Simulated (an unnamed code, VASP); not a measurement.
# Sr2ZnSbN in two plane-wave programs, part 2 of 2

Wanted: the spread between two codes on one cell, functional and k mesh. The cell is invented: As first built, before any earlier steps moved the atoms: it takes the Sr2ZnSb2 structure with some of its atoms replaced by other elements, volume scaled by an estimate. It may not be a known or stable phase. The cell comes out of the VASP series on this material, whose earlier steps may have relaxed, scaled or displaced it; both programs get it as it stands.

VASP 6.6.1 and the unnamed code.

So far: The structure; the unnamed code: relaxation of cell and atoms, PBEsol.

### 3. VASP: relaxation of cell and atoms, PBEsol

Level of this step: PBEsol; plane waves and PAW (Sb, Sr_sv, Zn, N); invented cell (VASP).

The same cell, functional, mesh and smearing now go to VASP, with its own data sets and cutoff.

Lines of VASP's logs that name or quote its potential files are left out.

Contents of INCAR:

```
SYSTEM = Sr2ZnSbN
PREC = Accurate
ENCUT = 520
EDIFF = 1E-06
NELM = 100
ISMEAR = 0
SIGMA = 0.05
LREAL = .FALSE.
ALGO = Normal
GGA = PS
NBANDS = 27
LORBIT = 11
LWAVE = .FALSE.
LCHARG = .FALSE.
KPAR = 2
IBRION = 2
NSW = 60
ISIF = 3
EDIFFG = -0.01
```

Contents of POSCAR:

```
Sr2ZnSbN
1.0
    4.1789736896      0.0000000000      0.0000000000
   -2.0894868448      3.6190978591      0.0000000000
    0.0000000000      0.0000000000      8.2521882453
Sb Sr Zn N
1 2 1 1
Direct
    0.0000000000      0.0000000000      0.0000000000
    0.3333333300      0.6666666700      0.6755645872
    0.3333333300      0.6666666700      0.3244354128
    0.6666666700      0.3333333300      0.0000000000
    0.6666666700      0.3333333300      0.5000000000
```

Contents of KPOINTS:

```
Automatic mesh
0
Gamma
7 7 4
0 0 0
```

PAW data sets: Sb, Sr_sv, Zn and N (PBE family, release 64).

Started as:

```sh
> mpirun -np 2 vasp_std
```

Numbers of over 12 decimals in the logs are rounded to 6 here.

Log:

```text
[banner, memory and clock lines left out]
running    2 mpi-ranks, on    1 nodes
 distrk:  each k-point on    1 cores,    2 groups
 distr:  one band on    1 cores,    1 groups

 POSCAR found type information on POSCAR SbSrZnN
 POSCAR found :  4 types and       5 ions
|                                                                             |
|               ----> ADVICE to this user running VASP <----                  |
|                                                                             |
|     You enforced a specific xc type in the INCAR file but a different       |
|     [... a line on the potential file left out ...]
|     I HOPE YOU KNOW WHAT YOU ARE DOING!                                     |
|                                                                             |

 LDA part: xc-table for (Slater+PW92), standard interpolation
 POSCAR, INCAR and KPOINTS ok, starting setup
 FFT: planning ... GRIDC
 FFT: planning ... GRID_SOFT
 FFT: planning ... GRID
 WAVECAR not read
 entering main loop
       N       E                     dE             d eps       ncg     rms          rms(c)
DAV:   1     0.327335005632E+03    0.32734E+03   -0.19129E+04  1296   0.152E+03
DAV:   2     0.134198958992E+02   -0.31392E+03   -0.30537E+03  1426   0.364E+02
DAV:   3    -0.227939655819E+02   -0.36214E+02   -0.35808E+02  1772   0.113E+02
DAV:   4    -0.246658217910E+02   -0.18719E+01   -0.18659E+01  1944   0.210E+01
DAV:   5    -0.247390642880E+02   -0.73242E-01   -0.73209E-01  1911   0.375E+00    0.211E+01
DAV:   6    -0.209312154208E+02    0.38078E+01   -0.38457E+01  1705   0.452E+01    0.205E+01
DAV:   7    -0.203362715055E+02    0.59494E+00   -0.62885E+00  1559   0.106E+01    0.115E+01
DAV:   8    -0.201207854425E+02    0.21549E+00   -0.13406E+00  1549   0.701E+00    0.140E+00
DAV:   9    -0.201196659742E+02    0.11195E-02   -0.89227E-02  2007   0.272E+00    0.789E-01
DAV:  10    -0.201194934383E+02    0.17254E-03   -0.69292E-03  1665   0.543E-01    0.380E-01
DAV:  11    -0.201196995391E+02   -0.20610E-03   -0.16819E-03  1709   0.295E-01    0.681E-02
DAV:  12    -0.201196795665E+02    0.19973E-04   -0.48969E-04  2029   0.128E-01    0.330E-02
DAV:  13    -0.201196874055E+02   -0.78390E-05   -0.80719E-05  1648   0.597E-02    0.135E-02
DAV:  14    -0.201196869917E+02    0.41379E-06   -0.24887E-05  1656   0.201E-02    0.718E-03
DAV:  15    -0.201196869554E+02    0.36298E-07   -0.86520E-06  1389   0.117E-02
   1 F= -.20119687E+02 E0= -.20119687E+02  d E =-.201197E+02
 curvature:   0.00 expect dE= 0.000E+00 dE for cont linesearch  0.000E+00
 trial: gam= 0.00000 g(F)=  0.962E-04 g(S)=  0.141E-02 ort = 0.000E+00 (trialstep = 0.100E+01)
 search vector abs. value=  0.151E-02
 bond charge predicted
       N       E                     dE             d eps       ncg     rms          rms(c)
DAV:   1    -0.201284999234E+02   -0.88129E-02   -0.21043E-01  1529   0.421E+00    0.672E-01
DAV:   2    -0.201222643109E+02    0.62356E-02   -0.38861E-02  1684   0.226E+00    0.298E-01
DAV:   3    -0.201207610681E+02    0.15032E-02   -0.93113E-03  1570   0.449E-01    0.233E-01
DAV:   4    -0.201201537142E+02    0.60735E-03   -0.30936E-03  1843   0.216E-01    0.137E-01
DAV:   5    -0.201201235380E+02    0.30176E-04   -0.31809E-04  2357   0.115E-01    0.116E-01
DAV:   6    -0.201201319807E+02   -0.84427E-05   -0.16665E-04  1951   0.666E-02    0.160E-02
DAV:   7    -0.201201308037E+02    0.11770E-05   -0.25957E-05  2165   0.314E-02    0.560E-03
DAV:   8    -0.201201305526E+02    0.25115E-06   -0.12430E-06  1091   0.957E-03
   2 F= -.20120131E+02 E0= -.20120131E+02  d E =-.443597E-03
 trial-energy change:   -0.000444  1 .order   -0.000402   -0.001507    0.000703
 step:   0.7055(harm=  0.6819)  dis= 0.00107  next Energy=   -20.120233 (dE=-0.546E-03)
 bond charge predicted
       N       E                     dE             d eps       ncg     rms          rms(c)
DAV:   1    -0.201209560943E+02   -0.82529E-03   -0.18207E-02  1526   0.125E+00    0.198E-01
DAV:   2    -0.201204196915E+02    0.53640E-03   -0.33202E-03  1689   0.657E-01    0.877E-02
DAV:   3    -0.201202905576E+02    0.12913E-03   -0.80853E-04  1543   0.128E-01    0.702E-02
DAV:   4    -0.201202376644E+02    0.52893E-04   -0.26507E-04  1830   0.622E-02    0.417E-02
DAV:   5    -0.201202332744E+02    0.43900E-05   -0.26913E-05  2337   0.331E-02    0.349E-02
DAV:   6    -0.201202297889E+02    0.34854E-05   -0.15590E-05  1941   0.201E-02    0.472E-03
DAV:   7    -0.201202290953E+02    0.69369E-06   -0.16472E-06  1062   0.885E-03
   3 F= -.20120229E+02 E0= -.20120229E+02  d E =-.542140E-03
 curvature:  -0.34 expect dE=-0.148E-05 dE for cont linesearch -0.362E-06
 trial: gam= 0.00000 g(F)=  0.970E-06 g(S)=  0.340E-05 ort =-0.401E-04 (trialstep = 0.941E+00)
 search vector abs. value=  0.437E-05
 reached required accuracy - stopping structural energy minimisation
```

Parts of OUTCAR (step 3):

```text
ion  position               nearest neighbor table
   1  0.000  0.000  0.000-   4 2.41   4 2.41   4 2.41   2 3.60   3 3.60   2 3.60   3 3.60   2 3.60
                             3 3.60
   2  0.333  0.667  0.676-   5 2.81   5 2.81   5 2.81   3 2.90   1 3.60   4 3.60   1 3.60   4 3.60
                             4 3.60   1 3.60   3 5.09   3 5.09   3 5.09   3 5.09   3 5.09   3 5.09
   3  0.333  0.667  0.324-   5 2.81   5 2.81   5 2.81   2 2.90   1 3.60   4 3.60   1 3.60   4 3.60
                             4 3.60   1 3.60   2 5.09   2 5.09   2 5.09   2 5.09   2 5.09   2 5.09
   4  0.667  0.333  0.000-   1 2.41   1 2.41   1 2.41   3 3.60   2 3.60   3 3.60   2 3.60   3 3.60
                             2 3.60
   5  0.667  0.333  0.500-   2 2.81   3 2.81   2 2.81   3 2.81   2 2.81   3 2.81

  LATTYP: Found a hexagonal cell.
 ALAT       =     4.1789736896
 C/A-ratio  =     1.9746925581

 Subroutine GETGRP returns: Found 12 space group operations
 (whereof 12 operations were pure point group operations)

The static configuration has the point symmetry D_3h.

 Found     24 irreducible k-points:

   k-points           NKPTS =     24   k-points in BZ     NKDIM =     24   number of bands    NBANDS=     27

   dimension x,y,z NGX =    32 NGY =   32 NGZ =   64
   dimension x,y,z NGXF=    64 NGYF=   64 NGZF=  128

   ENCUT  =  520.0 eV  38.22 Ry    6.18 a.u.   7.77  7.77 15.34*2*pi/ulx,y,z

   NELECT =      42.0000    total number of electrons

 k-points in reciprocal lattice and weights: Automatic mesh
   0.00000000  0.00000000  0.00000000       0.005
   0.14285714  0.00000000  0.00000000       0.031
   0.28571429  0.00000000  0.00000000       0.031
   0.42857143  0.00000000  0.00000000       0.031
   0.14285714  0.14285714  0.00000000       0.031
   0.28571429  0.14285714  0.00000000       0.061
   0.42857143  0.14285714  0.00000000       0.031
   0.28571429  0.28571429  0.00000000       0.031
   0.00000000  0.00000000  0.25000000       0.010
[...]
0.42857143  0.14285714  0.50000000       0.031
   0.28571429  0.28571429  0.50000000       0.031

 average (electrostatic) potential at core
       1 -88.7902       2 -37.2621       3 -37.2621       4 -36.8515       5 -63.3338

 E-fermi :   3.4437

 k-point     1 :       0.0000    0.0000    0.0000
  band No.  band energies     occupation
    ...
     17       2.6773      2.00000
     18       2.6773      2.00000
     19       2.7615      2.00000
     20       3.2651      2.00000
     21       3.2651      2.00000
     22       4.3749      0.00000
     23       4.9423      0.00000
     24       6.2169      0.00000
     25       6.2169      0.00000
     26       6.5814      0.00000
    ...

 k-point     2 :       0.1429    0.0000    0.0000
  band No.  band energies     occupation
    ...
     17       1.2177      2.00000
     18       2.3556      2.00000
     19       2.6727      2.00000
     20       2.7964      2.00000
     21       3.0293      2.00000
     22       4.8341      0.00000
     23       5.3549      0.00000
     24       6.5950      0.00000
     25       6.6767      0.00000
     26       6.9590      0.00000
    ...

 k-point     3 :       0.2857    0.0000    0.0000
  band No.  band energies     occupation
    ...
     17       0.4284      2.00000
     18       1.5517      2.00000
     19       2.3387      2.00000
     20       2.7830      2.00000
     21       2.9997      2.00000
     22       4.5594      0.00000
     23       5.4990      0.00000
     24       5.9615      0.00000
     25       7.0347      0.00000
     26       7.7864      0.00000
    ...

  Total        0.0105317      0.0105317      0.0114264      0.0000000     -0.0000000      0.0000000
  in kB        0.1356524      0.1356525      0.1471770      0.0000000     -0.0000000      0.0000000
  external PRESSURE =       0.1394940 kB  Pullay stress =       0.0000000 kB

  energy-cutoff  :      520.00
  volume of cell :      124.39
      direct lattice vectors                 reciprocal lattice vectors
     4.171334695  0.000000000  0.000000000     0.239731422  0.138408983 -0.000000000
    -2.085667348  3.612482293 -0.000000000     0.000000000  0.276817966 -0.000000000
     0.000000000  0.000000000  8.254652616     0.000000000  0.000000000  0.121143802

 POSITION                                       TOTAL-FORCE (eV/Angst)
 -----------------------------------------------------------------------------------
      0.00000      0.00000      0.00000         0.000000      0.000000      0.000000
     -0.00000      2.40832      5.57763        -0.000000     -0.000000      0.003171
     -0.00000      2.40832      2.67703        -0.000000     -0.000000     -0.003171
      2.08567      1.20416     -0.00000         0.000000      0.000000      0.000000
      2.08567      1.20416      4.12733         0.000000     -0.000000      0.000000
 -----------------------------------------------------------------------------------
    total drift:                                0.000014     -0.000000      0.000000

  FREE ENERGIE OF THE ION-ELECTRON SYSTEM (eV)
  ---------------------------------------------------
  free  energy   TOTEN  =       -20.1202290953 eV

  energy  without entropy=      -20.1202290936  energy(sigma->0) =      -20.12022909

 reached required accuracy - stopping structural energy minimisation

 total charge
# of ion       s       p       d       tot
------------------------------------------
    1        1.103   1.501   0.034   2.638
    2        2.018   5.728   0.234   7.979
    3        2.018   5.728   0.234   7.979
    4        0.655   0.605   9.736  10.996
    5        1.251   2.203   0.000   3.454
--------------------------------------------------
tot          7.044  15.766  10.237  33.046

[... 3 further parts left out ...]
```

The gap is read on the k-mesh alone, so it is an upper bound where the band edges lie off the mesh. The run keeps the 12 symmetry operations of its start, so it cannot find a distortion of lower symmetry.

### 4. Differences

Known differences besides the PAW data sets themselves: both relaxations stop at a tolerance, which leaves soft axes loose, and VASP keeps its plane-wave basis; the data sets hold 52 valence electrons in the unnamed code (default PAW (the set named soft_2) files) and 42 in VASP; the cutoff is 420 eV in the unnamed code and 520 eV in VASP; the unnamed code makes its cores anew for this functional, VASP keeps those of its PBE data sets; VASP leaves aspherical gradient terms in its spheres out (LASPH is not set), the unnamed code keeps them; the unnamed code adds a Pulay correction to the stress that steers its cell, VASP none. Total energies have different zeros and are not compared.

The two programs side by side:

```
                                         quantity  unnamed   VASP  difference
                                      volume (Å³)  123.72  124.39     -0.53 %
edge a after relaxation, in the typed setting (Å)   4.166   4.171     -0.13 %
edge c after relaxation, in the typed setting (Å)   8.232   8.255     -0.28 %
```

The walks stopped with 0.01 GPa left in the unnamed code and 0.01 GPa in VASP; each walk ends within a tolerance, so the volume difference is uncertain by about these residues over the bulk modulus, most in soft cells.

### 5. Results

```json
{"difference in volume (relaxation of cell and atoms, PBEsol)": "-0.53 %"}
```

The difference in volume is -0.53 % (relaxation of cell and atoms, PBEsol), within the 1.2 % picked in this series as the mark of a large difference, as far as the stopping tolerances let one tell. How closely two codes agree says nothing of how well the functional describes the real material.

[Lines on the potential files, build, host, timing and source positions are cut from VASP's logs without a mark.]

[Logs are printed without paths, hosts, clocks, repeated set-up lines and the standing remarks that a program may print on its own settings, such as how far it seeks lower states.]

[Hosts, paths, dates, database ids (printed as entryN), source tags and the programs' standing remarks are cut or masked in the printed files.]
